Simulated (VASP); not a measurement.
# H2O on the (1 1 1) face of CdS, part 6 of 6

Wanted: the adsorption energy and geometry of H2O on the (1 1 1) face of CdS. The molecule starts over a hollow site, flat. The start is a cell from a database of measured crystal structures.

VASP 6.6.1, plane waves and PAW; the level of theory is named at each step.

So far. Step 7 (Potential and states with the molecule): The vacuum level lies 4.50 eV above the highest filled level at the upper face; the two faces differ by 1.91 eV, the step that the slab's dipole of -0.620 e·Å makes.

The database entry behind the starting cell differs from later determinations by our own check (0.1 to 0.3 % short, probably kX units), so it need not match the best structure at ambient conditions.

## (9) Slab, other settings: NBANDS = 78

This step: PBE; plane waves and PAW (S, Cd, O, H) (VASP 6.6.1).

The run is repeated with some settings moved, to see what they change.

Input file INCAR:

```
SYSTEM = Cd8H2S8O
PREC = Normal
ENCUT = 400
EDIFF = 1E-06
NELM = 120
ISMEAR = 0
SIGMA = 0.05
LREAL = Auto
ALGO = Fast
GGA = PE
NBANDS = 78
LORBIT = 11
LWAVE = .FALSE.
LCHARG = .FALSE.
NCORE = 4
IDIPOL = 3
LDIPOL = .TRUE.
DIPOL = 0.5 0.5 0.491
LVHAR = .TRUE.
LVACPOTAV = .TRUE.
```

Input file POSCAR:

```
Cd8H2S8O
1.0
    8.2307229330      0.0000000000      0.0000000000
   -4.1153614665      7.1280151515      0.0000000000
    0.0000000000      0.0000000000     22.2002232084
S Cd O H
8 8 1 2
Selective dynamics
Direct
    0.5000000000      0.0000000000      0.3680143200  F F F
    0.5000000000      0.5000000000      0.3680143200  F F F
    0.0000000000      0.0000000000      0.3680143200  F F F
    0.0000000000      0.5000000000      0.3680143200  F F F
    0.6740575910      0.8667876956      0.5258290000  T T T
    0.6611454062      0.3640320612      0.5625530595  T T T
    0.1886691420      0.8670119667      0.5277949104  T T T
    0.1676843992      0.3322218728      0.5585818815  T T T
    0.1666666700      0.8333333300      0.4058537900  F F F
    0.1666666700      0.3333333300      0.4058537900  F F F
    0.6666666700      0.8333333300      0.4058537900  F F F
    0.6666666700      0.3333333300      0.4058537900  F F F
    0.3328205235      0.6700538511      0.5395914276  T T T
    0.3613302673      0.2181896277      0.5008799304  T T T
    0.8526535888      0.7114966053      0.5568925003  T T T
    0.8398168426      0.2195571298      0.5241201836  T T T
    0.9823505518      0.9255309131      0.6511612827  T T T
    0.0033771524      0.0458222020      0.6353458435  T T T
    0.1088870153      0.9428886263      0.6518644722  T T T
```

Input file KPOINTS:

```
Automatic mesh
0
Gamma
2 2 1
0 0 0
```

The projector-augmented-wave data sets are S, Cd, O and H (PBE family, release 64).

Started as:

```bash
$ mpirun -np 4 vasp_std
```

Output:

```text
[... set-up lines as in an earlier step ...]
 entering main loop
       N       E                     dE             d eps       ncg     rms          rms(c)
DAV:   1     0.123716709731E+04    0.12372E+04   -0.52456E+04   640   0.123E+03
DAV:   2     0.100010773304E+03   -0.11372E+04   -0.11328E+04   776   0.331E+02
DAV:   3    -0.600359754993E+02   -0.16005E+03   -0.15977E+03   694   0.120E+02
DAV:   4    -0.667545536707E+02   -0.67186E+01   -0.67022E+01   670   0.248E+01
DAV:   5    -0.670188557489E+02   -0.26430E+00   -0.26414E+00   772   0.442E+00    0.226E+01
RMM:   6    -0.592386695058E+02    0.77802E+01   -0.26222E+01   629   0.135E+01    0.182E+01
RMM:   7    -0.594284447355E+02   -0.18978E+00   -0.13220E+01   652   0.730E+00    0.775E+00
RMM:   8    -0.593054303093E+02    0.12301E+00   -0.12165E+00   652   0.305E+00    0.395E+00
RMM:   9    -0.593469093846E+02   -0.41479E-01   -0.71116E-01   662   0.231E+00    0.151E+00
RMM:  10    -0.593407820065E+02    0.61274E-02   -0.23837E-01   710   0.121E+00    0.474E-01
RMM:  11    -0.593456338838E+02   -0.48519E-02   -0.48718E-02   773   0.447E-01    0.364E-01
RMM:  12    -0.593459302631E+02   -0.29638E-03   -0.14890E-02   671   0.270E-01    0.147E-01
RMM:  13    -0.593468777074E+02   -0.94744E-03   -0.23708E-03   745   0.117E-01    0.107E-01
RMM:  14    -0.593472245508E+02   -0.34684E-03   -0.70304E-04   715   0.618E-02    0.633E-02
RMM:  15    -0.593477686694E+02   -0.54412E-03   -0.25191E-04   732   0.360E-02    0.357E-02
RMM:  16    -0.593481626799E+02   -0.39401E-03   -0.98900E-05   720   0.221E-02    0.174E-02
RMM:  17    -0.593483854502E+02   -0.22277E-03   -0.25833E-05   564   0.115E-02    0.663E-03
RMM:  18    -0.593485422351E+02   -0.15678E-03   -0.17345E-05   528   0.758E-03    0.393E-03
RMM:  19    -0.593486576432E+02   -0.11541E-03   -0.96748E-06   497   0.556E-03    0.360E-03
RMM:  20    -0.593487220805E+02   -0.64437E-04   -0.43819E-06   422   0.404E-03    0.212E-03
RMM:  21    -0.593487483225E+02   -0.26242E-04   -0.24545E-06   381   0.289E-03    0.117E-03
RMM:  22    -0.593487605986E+02   -0.12276E-04   -0.83678E-07   253   0.194E-03    0.814E-04
RMM:  23    -0.593487673431E+02   -0.67445E-05   -0.24248E-07   170   0.132E-03    0.496E-04
RMM:  24    -0.593487741311E+02   -0.67879E-05   -0.35133E-07   253   0.147E-03    0.799E-04
RMM:  25    -0.593487760234E+02   -0.18924E-05   -0.80966E-08    91   0.937E-04    0.320E-04
RMM:  26    -0.593487774228E+02   -0.13994E-05   -0.91126E-08   176   0.106E-03    0.233E-04
RMM:  27    -0.593487774901E+02   -0.67283E-07   -0.11627E-08    41   0.721E-04
 [... a notice as in an earlier step ...]

   1 F= -.59348777E+02 E0= -.59348777E+02  d E =-.855181E-12
```

Wall time 1.8 min (4 MPI ranks of AMD EPYC 7R43, shared host); peak memory 0.87 GiB.

OUTCAR, selected parts (step 9):

```text
   k-points           NKPTS =      4   k-points in BZ     NKDIM =      4   number of bands    NBANDS=     78

   NELECT =     152.0000    total number of electrons

 dipolmoment           0.000000      0.000000     -0.619552 electrons x Angstroem

 E-fermi :  -2.8703

 k-point     1 :       0.0000    0.0000    0.0000
  band No.  band energies     occupation
    ...
     72      -4.0553      2.00000
     73      -3.8901      2.00000
     74      -3.8795      2.00000
     75      -3.1345      2.00000
     76      -3.1093      2.00000
     77      -2.5006      0.00000
     78      -1.6256      0.00000

  Total        4.4522443      0.4074208     -3.9354920     -0.4661786      0.0435462      0.0978229
  in kB        5.4767843      0.5011755     -4.8411181     -0.5734545      0.0535670      0.1203337
  external PRESSURE =       0.3789472 kB  Pullay stress =       0.0000000 kB

 POSITION                                       TOTAL-FORCE (eV/Angst)
 -----------------------------------------------------------------------------------
      4.11536      0.00000      8.17000        -0.048010      0.237752      0.480878
      2.05768      3.56401      8.17000        -0.013096     -0.246672      0.743414
      0.00000      0.00000      8.17000         0.048029      0.210833      0.480586
     -2.05768      3.56401      8.17000         0.004631     -0.221196      0.714500
      1.98084      6.17848     11.67352         0.025816      0.003937     -0.014921
      3.94358      2.59483     12.48880         0.015907      0.025300      0.013095
     -2.01518      6.18007     11.71716        -0.013117      0.031725     -0.008151
      0.01295      2.36808     12.40064        -0.017272      0.021022     -0.013067
     -2.05768      5.94001      9.01004        -0.072046     -0.072596     -0.416073
      0.00000      2.37601      9.01004        -0.257647     -0.120273     -0.806208
      2.05768      5.94001      9.01004         0.082177      0.125014     -0.370829
      4.11536      2.37601      9.01004         0.244301      0.006872     -0.792444
     -0.01816      4.77615     11.97905        -0.004654      0.040406      0.020358
      2.07608      1.55526     11.11965         0.003469     -0.003009      0.012924
      4.08989      5.07156     12.36314         0.014457      0.008391      0.004621
      6.00874      1.56501     11.63559        -0.017301      0.024154     -0.007191
      4.27656      6.59720     14.45593         0.049791     -0.101956     -0.008853
     -0.16078      0.32662     14.10482        -0.033099      0.057911     -0.033347
     -2.98411      6.72092     14.47154        -0.012337     -0.027615      0.000707
 -----------------------------------------------------------------------------------
    total drift:                               -0.003065      0.004728      0.088266

  FREE ENERGIE OF THE ION-ELECTRON SYSTEM (eV)
  ---------------------------------------------------
  free  energy   TOTEN  =       -59.3487774901 eV

  energy  without entropy=      -59.3487774901  energy(sigma->0) =      -59.34877749

[... 9 parts as in an earlier step ...]

[... 6 further parts left out ...]
```

Numbers from this step:

| Item | Value |
| --- | --- |
| electronic cycles | 27 |

Force by atom:

```tsv
atom	x (eV/Å)	y (eV/Å)	z (eV/Å)	size
S1	-0.048	0.238	0.481	0.539
S2	-0.013	-0.247	0.743	0.783
S3	0.048	0.211	0.481	0.527
S4	0.005	-0.221	0.715	0.748
S5	0.026	0.004	-0.015	0.030
S6	0.016	0.025	0.013	0.033
S7	-0.013	0.032	-0.008	0.035
S8	-0.017	0.021	-0.013	0.030
Cd9	-0.072	-0.073	-0.416	0.428
Cd10	-0.258	-0.120	-0.806	0.855
Cd11	0.082	0.125	-0.371	0.400
Cd12	0.244	0.007	-0.792	0.829
Cd13	-0.005	0.040	0.020	0.045
Cd14	0.003	-0.003	0.013	0.014
Cd15	0.014	0.008	0.005	0.017
Cd16	-0.017	0.024	-0.007	0.031
O17	0.050	-0.102	-0.009	0.114
H18	-0.033	0.058	-0.033	0.075
H19	-0.012	-0.028	0.001	0.030
```

Settings moved on purpose: NBANDS = 78.

Side by side:

```tsv
quantity	this run	the run it repeats	difference
energy at zero smearing (eV)	-59.349	-59.349	2.0e-7
free energy (TOTEN) (eV)	-59.349	-59.349	2.0e-7
Fermi energy (eV)	-2.8703	-2.8696	-7.0e-4
electronic cycles	27	24	3
```

The energy stays within 0.1 meV an atom.

## (10) Outcome

* adsorption energy: -0.944 eV
* shortest molecule-surface distance: 2.60 Å
* nearest pair: O-Cd
* change of the upper vacuum level against the lower: 1.51 eV

H2O binds by 0.94 eV, with O-Cd at 2.60 Å as the closest contact, and the upper vacuum level rises by 1.51 eV. At the end the adsorbate's closest contact with the slab is O-Cd at 2.60 Å, 1.54 Å to the side of the slab's atom, and its lowest atom lies 1.62 Å above the highest atom of the slab. The most stretched bond, H-O, goes from 0.97 Å in the free molecule to 0.98 Å, so the molecule stays whole. The closest contact is 1.24 times the sum of the covalent radii, between a bond and a van der Waals contact. All runs with the molecule are without spin. The energy includes any attraction or repulsion between the molecule and its images. The energy holds no zero-point or thermal part and belongs to this coverage, this thin slab and the geometry reached, which no test shows to be a minimum. The cell in the plane was kept as given and was not relaxed here. A relaxation stopped short of its threshold, at a residual force of 0.11 eV/Å, so the energy of that state, where it is used, is an upper bound. One of the two slabs has a clear gap and the other none or next to none, so the change given is that of the upper vacuum level against the lower one. The clean slab kept its symmetry, so a distortion of the slab may have come with the molecule and entered the energy. Slab atoms moved by up to 1.16 Å against the clean slab, which kept its symmetry, so part of the energy may be a reconstruction that the clean slab could make too.

[Lines on the potential files, build, host, timing and source positions are cut from VASP's logs without a mark.]

[Logs are printed without paths, hosts, clocks, repeated set-up lines and the standing remarks that a program may print on its own settings, such as how far it seeks lower states.]

[Hosts, paths, dates, database ids (printed as entryN), source tags and the programs' standing remarks are cut or masked in the printed files.]

[Runs that stopped without an error message from VASP are left out.]

[In band tables of VASP the shares of atoms and orbitals are scaled to a sum of 1 inside the atoms' spheres.]
